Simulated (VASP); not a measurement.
# Li3LaBi2 (P-3m1) in VASP: further runs

The runs below take Li3LaBi2 through single point, with r2SCAN.

Program: VASP 6.6.1. These are calculated values, not measurements. Logs are shortened: lines on timing, memory, paths and dates and some standing lists are left out, and cuts for length are marked.

## Step 1: The cell of the first run

Symmetry: P-3m1, No. 164, trigonal system. The conventional cell has a = 4.636 Å, b = 4.636 Å, c = 7.449 Å, α = 90.00°, β = 90.00°, γ = 120.00°. Li (site symmetry 3m) has 4 Bi at 2.78 to 2.85 Å and 6 Li at 2.88 to 3.41 Å and 3 La at 3.78 Å within 3.8 Å. Within 3.8 Å of Li (site symmetry -3m) lie 6 Li at 2.88 Å and 6 Bi at 3.22 Å and 2 La at 3.72 Å. La (site symmetry -3m) has 6 Bi at 3.30 Å and 8 Li at 3.72 to 3.78 Å within 4.3 Å. Bi (site symmetry 3m) has 7 Li at 2.78 to 3.22 Å and 3 La at 3.30 Å within 3.7 Å.

## Step 2: Single point, r2SCAN

Contents of POSCAR:

```
Li3LaBi2
1.0
    4.6357556400      0.0000000000      0.0000000000
   -2.3178778200      4.0146821500      0.0000000000
    0.0000000000      0.0000000000      7.4493736700
Li La Bi
3 1 2
Direct
    0.3333333333      0.6666666667      0.6415861107
    0.6666666667      0.3333333333      0.3584138893
    0.0000000000      0.0000000000      0.5000000000
    0.0000000000      0.0000000000      0.0000000000
    0.3333333333      0.6666666667      0.2589787227
    0.6666666667      0.3333333333      0.7410212773
```

Contents of INCAR.step1:

```
ALGO     = Normal         # electronic algorithm
EDIFF    = 1E-4           # SCF threshold, eV
ENCUT    = 520            # plane-wave cutoff, eV
GGA      = PE             # functional
ISMEAR   = -1             # smearing method
LASPH    = T              # aspherical terms in the spheres
LCHARG   = F              # write CHGCAR
LREAL    = F              # projectors in reciprocal space
LWAVE    = T              # write WAVECAR
NBANDS   = 34             # bands
NELM     = 100            # most SCF steps
PREC     = Accurate       # precision mode
SIGMA    = 0.02           # smearing width, eV
```

Contents of INCAR.step2:

```
ALGO     = Normal         # electronic algorithm
EDIFF    = 1E-6           # SCF threshold, eV
ENCUT    = 520            # plane-wave cutoff, eV
ISIF     = 2              # what is computed and relaxed
ISMEAR   = -1             # smearing method
ISTART   = 1            
LASPH    = T              # aspherical terms in the spheres
LCHARG   = T              # write CHGCAR
LELF     = T              # ELF
LMIXTAU  = T            
LREAL    = F              # projectors in reciprocal space
LVHAR    = T            
LWAVE    = F              # write WAVECAR
METAGGA  = R2SCAN         # meta-GGA
NBANDS   = 34             # bands
NELM     = 100            # most SCF steps
PREC     = Accurate       # precision mode
SIGMA    = 0.02           # smearing width, eV
```

Contents of KPOINTS:

```
k-points
0
Gamma
  6 6 4
```

Potentials or basis: VASP PAW PBE potentials, release 64 (Li_sv, La, Bi_d).

The run is started by

```sh
$ cat potpaw_PBE.64/Li_sv/POTCAR potpaw_PBE.64/La/POTCAR potpaw_PBE.64/Bi_d/POTCAR > POTCAR
$ cp INCAR.step1 INCAR
$ mpirun -np 1 vasp_std > vasp.out
$ cp INCAR.step2 INCAR
$ mpirun -np 1 vasp_std > vasp.out
```

OUTCAR:

```text
EDIFF = 1E-6
   ENCUT = 520
   ISIF = 2
   ISMEAR = -1
   ISTART = 1
   LASPH = T
   LREAL = F
   METAGGA = R2SCAN
   NELM = 100
   PREC = Accurate

 ion  position               nearest neighbor table
   1  0.333  0.667  0.642-   6 2.78   6 2.78   6 2.78   5 2.85
   2  0.667  0.333  0.358-   5 2.78   5 2.78   5 2.78   6 2.85
   3  0.000  0.000  0.500-   5 3.22   6 3.22   6 3.22   5 3.22   6 3.22   5 3.22
   4  0.000  0.000  0.000-   5 3.30   6 3.30   6 3.30   5 3.30   6 3.30   5 3.30
   5  0.333  0.667  0.259-   2 2.78   2 2.78   2 2.78   1 2.85   3 3.22   3 3.22   3 3.22   4 3.30
                             4 3.30   4 3.30
   6  0.667  0.333  0.741-   1 2.78   1 2.78   1 2.78   2 2.85   3 3.22   3 3.22   3 3.22   4 3.30
                             4 3.30   4 3.30

  LATTYP: Found a hexagonal cell.
 ALAT       =     4.6357556400
 C/A-ratio  =     1.6069383825

  Lattice vectors:

 A1 = (   4.6357556400,   0.0000000000,   0.0000000000)
 A2 = (  -2.3178778200,   4.0146821500,   0.0000000000)
 A3 = (   0.0000000000,   0.0000000000,   7.4493736700)

Analysis of symmetry for initial positions (statically):
=====================================================================
 Subroutine PRICEL returns:
 Original cell was already a primitive cell.

 Routine SETGRP: Setting up the symmetry group for a
 hexagonal supercell.

 Subroutine GETGRP returns: Found 12 space group operations
 (whereof 12 operations were pure point group operations)
 out of a pool of 24 trial point group operations.

The static configuration has the point symmetry D_3d.

Analysis of symmetry for dynamics (positions and initial velocities):
=====================================================================
 Subroutine PRICEL returns:
 Original cell was already a primitive cell.

 Routine SETGRP: Setting up the symmetry group for a
 hexagonal supercell.

 Subroutine GETGRP returns: Found 12 space group operations
 (whereof 12 operations were pure point group operations)
 out of a pool of 24 trial point group operations.

The dynamic configuration has the point symmetry D_3d.

 Subroutine INISYM returns: Found 12 space group operations
 (whereof 12 operations are pure point group operations),
 and found     1 'primitive' translations

----------------------------------------------------------------------------------------

                                     Primitive cell

  volume of cell :     138.6409
[... 97 lines left out ...]
   LREAL  =      F    real-space projection
   EDIFFG = 0.1E-04   stopping-criterion for IOM
   NSW    =      0    number of steps for IOM
   IBRION =     -1    ionic relax: 0-MD 1-quasi-New 2-CG
   NFREE  =      0    steps in history (QN), initial steepest desc. (CG)
   ISIF   =      2    stress and relaxation
   ISYM   =      2    0-nonsym 1-usesym 2-fastsym
   POTIM  = 0.5000    time-step for ionic-motion
   TEBEG  =    0.0;   TEEND  =   0.0 temperature during run
   PSTRESS=    0.0 pullay stress
   NELECT =      50.0000    total number of electrons
   NUPDOWN=      -1.0000    fix difference up-down
   EMIN   =  10.00;   EMAX   =-10.00  energy-range for DOS
   EFERMI =   0.00;   METHOD = LEGACY
   ISMEAR =    -1;   SIGMA  =   0.02  broadening in eV -4-tet -1-fermi 0-gaus
   EFERMI_NEDOS =   21; number of points for ismear=-14 and -15
   IALGO  =     38    algorithm
   IMIX   =      4    mixing-type and parameters
     AMIX     =   0.40;   BMIX     =  1.00
     AMIX_MAG =   1.60;   BMIX_MAG =  1.00
  volume/ion in A,a.u.               =      23.11       155.93
  Fermi-wavevector in a.u.,A,eV,Ry     =   1.165291  2.202080 18.475389  1.357903
  Thomas-Fermi vector in A             =   2.301818
   LORBIT       =      0    0 simple, 1 ext, 2 COOP (PROOUT), +10 PAW based schemes
   METAGGA = R2SCAN    functional components
   LHFCALC =     F    Hartree Fock is set to
   AEXX    =    0.0000 exact exchange contribution
   IVDW    =     0    specifies the selected vdW correction
   LEPSILON=     F    determine dielectric tensor
   LRPA    =     F    only Hartree local field effects (RPA)
 non-spin polarized calculation
  energy-cutoff  :      520.00
  volume of cell :      138.64
 maximum number of plane-waves:      3760
 NGX is ok and might be reduce to    36
   NGX = 17   NGY = 17   NGZ = 27

 number of electron      49.9999980 magnetization

 Free energy of the ion-electron system (eV)
  ---------------------------------------------------
  ext. energy  EPLUGINS =         0.00000000
  ---------------------------------------------------
  free energy    TOTEN  =      -159.24291216 eV

  energy without entropy =     -159.24290601  energy(sigma->0) =     -159.24290908

 E-fermi :   6.2286     XC(G=0):  -9.9633

 val. band max:        6.0964955477   @ k =   0.0000   0.0000   0.0000
 cond. band min:       6.3825873578   @ k =   0.5000  -0.0000   0.5000
 fundamental gap:      0.2860918102
 Fermi energy:         6.2285613466

 k-point     1 :       0.0000    0.0000    0.0000
  band No.  band energies     occupation
      1     -42.5167      2.00000
      2     -41.7912      2.00000
      3     -41.7884      2.00000
      4     -28.1326      2.00000
      5     -16.4295      2.00000
      6     -16.4295      2.00000
[... 877 lines left out ...]
     33       8.6215      0.00000
     34       8.6215      0.00000

------------------------ aborting loop because EDIFF is reached ----------------------------------------

  FORCE on cell =-STRESS in cart. coord.  units (eV):
  Direction    XX          YY          ZZ          XY          YZ          ZX
  --------------------------------------------------------------------------------------
  -------------------------------------------------------------------------------------
  Total        2.2378422      2.2378422      2.1611952     -0.0000000      0.0000000      0.0000000
  in kB       25.8611943     25.8611943     24.9754383     -0.0000000      0.0000000      0.0000000
  external PRESSURE =      25.5659423 kB  Pullay stress =       0.0000000 kB

 VOLUME and BASIS-vectors are now :
 -----------------------------------------------------------------------------
  energy-cutoff  :      520.00
  volume of cell :      138.64
      direct lattice vectors                 reciprocal lattice vectors
     4.635755640  0.000000000  0.000000000     0.215714563  0.124542861  0.000000000
    -2.317877820  4.014682150  0.000000000     0.000000000  0.249085722  0.000000000
     0.000000000  0.000000000  7.449373670     0.000000000  0.000000000  0.134239474

 POSITION                                       TOTAL-FORCE (eV/Angst)
 -----------------------------------------------------------------------------------
     -0.00000      2.67645      4.77941         0.000000     -0.000000      0.001975
      2.31788      1.33823      2.66996        -0.000000      0.000000     -0.001975
      0.00000      0.00000      3.72469        -0.000000      0.000000      0.000000
      0.00000      0.00000      0.00000        -0.000000      0.000000      0.000000
     -0.00000      2.67645      1.92923         0.000000      0.000000      0.008590
      2.31788      1.33823      5.52014        -0.000000     -0.000000     -0.008590
 -----------------------------------------------------------------------------------
    total drift:                               -0.000000     -0.000000     -0.000000

  FREE ENERGIE OF THE ION-ELECTRON SYSTEM (eV)
  ---------------------------------------------------
  free  energy   TOTEN  =      -159.2429121573 eV

  energy  without entropy=     -159.2429060109  energy(sigma->0) =     -159.24290908
```

OUTCAR.step1:

```text
EDIFF = 1E-4
   ENCUT = 520
   GGA = PE
   ISMEAR = -1
   LASPH = T
[... 1123 lines left out ...]
      0.00000      0.00000      3.72469        -0.000000      0.000000      0.000000
      0.00000      0.00000      0.00000        -0.000000      0.000000      0.000000
     -0.00000      2.67645      1.92923         0.000000      0.000000     -0.016495
      2.31788      1.33823      5.52014        -0.000000     -0.000000      0.016495
 -----------------------------------------------------------------------------------
    total drift:                                0.000000      0.000000     -0.000000

  FREE ENERGIE OF THE ION-ELECTRON SYSTEM (eV)
  ---------------------------------------------------
  free  energy   TOTEN  =       -22.8195777169 eV

  energy  without entropy=      -22.8190551164  energy(sigma->0) =      -22.81931642
```

OSZICAR.step1:

```text
N       E                     dE             d eps       ncg     rms          rms(c)
DAV:   1     0.544524849920E+03    0.54452E+03   -0.22109E+04  1640   0.191E+03
DAV:   2     0.638970207324E+02   -0.48063E+03   -0.45715E+03  1780   0.459E+02
DAV:   3    -0.123093791974E+02   -0.76206E+02   -0.74050E+02  2088   0.193E+02
DAV:   4    -0.212906313003E+02   -0.89813E+01   -0.89283E+01  2784   0.572E+01
DAV:   5    -0.227937316344E+02   -0.15031E+01   -0.15010E+01  2992   0.190E+01    0.396E+00
DAV:   6    -0.228126500137E+02   -0.18918E-01   -0.30791E+00  2856   0.857E+00    0.196E+00
DAV:   7    -0.228118886023E+02    0.76141E-03   -0.36166E-01  2816   0.409E+00    0.881E-01
DAV:   8    -0.228187969733E+02   -0.69084E-02   -0.49709E-02  2872   0.164E+00    0.353E-01
DAV:   9    -0.228196403502E+02   -0.84338E-03   -0.52426E-03  2736   0.563E-01    0.700E-02
DAV:  10    -0.228195777169E+02    0.62633E-04   -0.57711E-04  2376   0.156E-01
   1 F= -.22819578E+02 E0= -.22819316E+02  d E =-.522600E-03
```

Run time: 13 min. Hardware: 1 thread of Intel Xeon Platinum 8259CL at 2.50GHz (Skylake/Cascade Lake), shared host; peak memory 0.36 GiB.

What came out:

* Free energy: -159.2429 eV
* Largest force: 0.009 eV/Å

Forces on the atoms (eV/Å):
```
Li   0.000  0.000  0.002
Li   0.000  0.000 -0.002
Li   0.000  0.000  0.000
La   0.000  0.000  0.000
Bi   0.000  0.000  0.009
Bi   0.000  0.000 -0.009
```

Caveat: the cutoff is under 1.25 times the usual one of these potentials, so pressure, stress and relaxed cells hold a basis-set (Pulay) error; the PAW data sets were made with another functional, which shifts forces and pressure a little; spin-orbit coupling is left out, which moves the levels of the heavy elements.

(Part 1 of 2 ends here.)
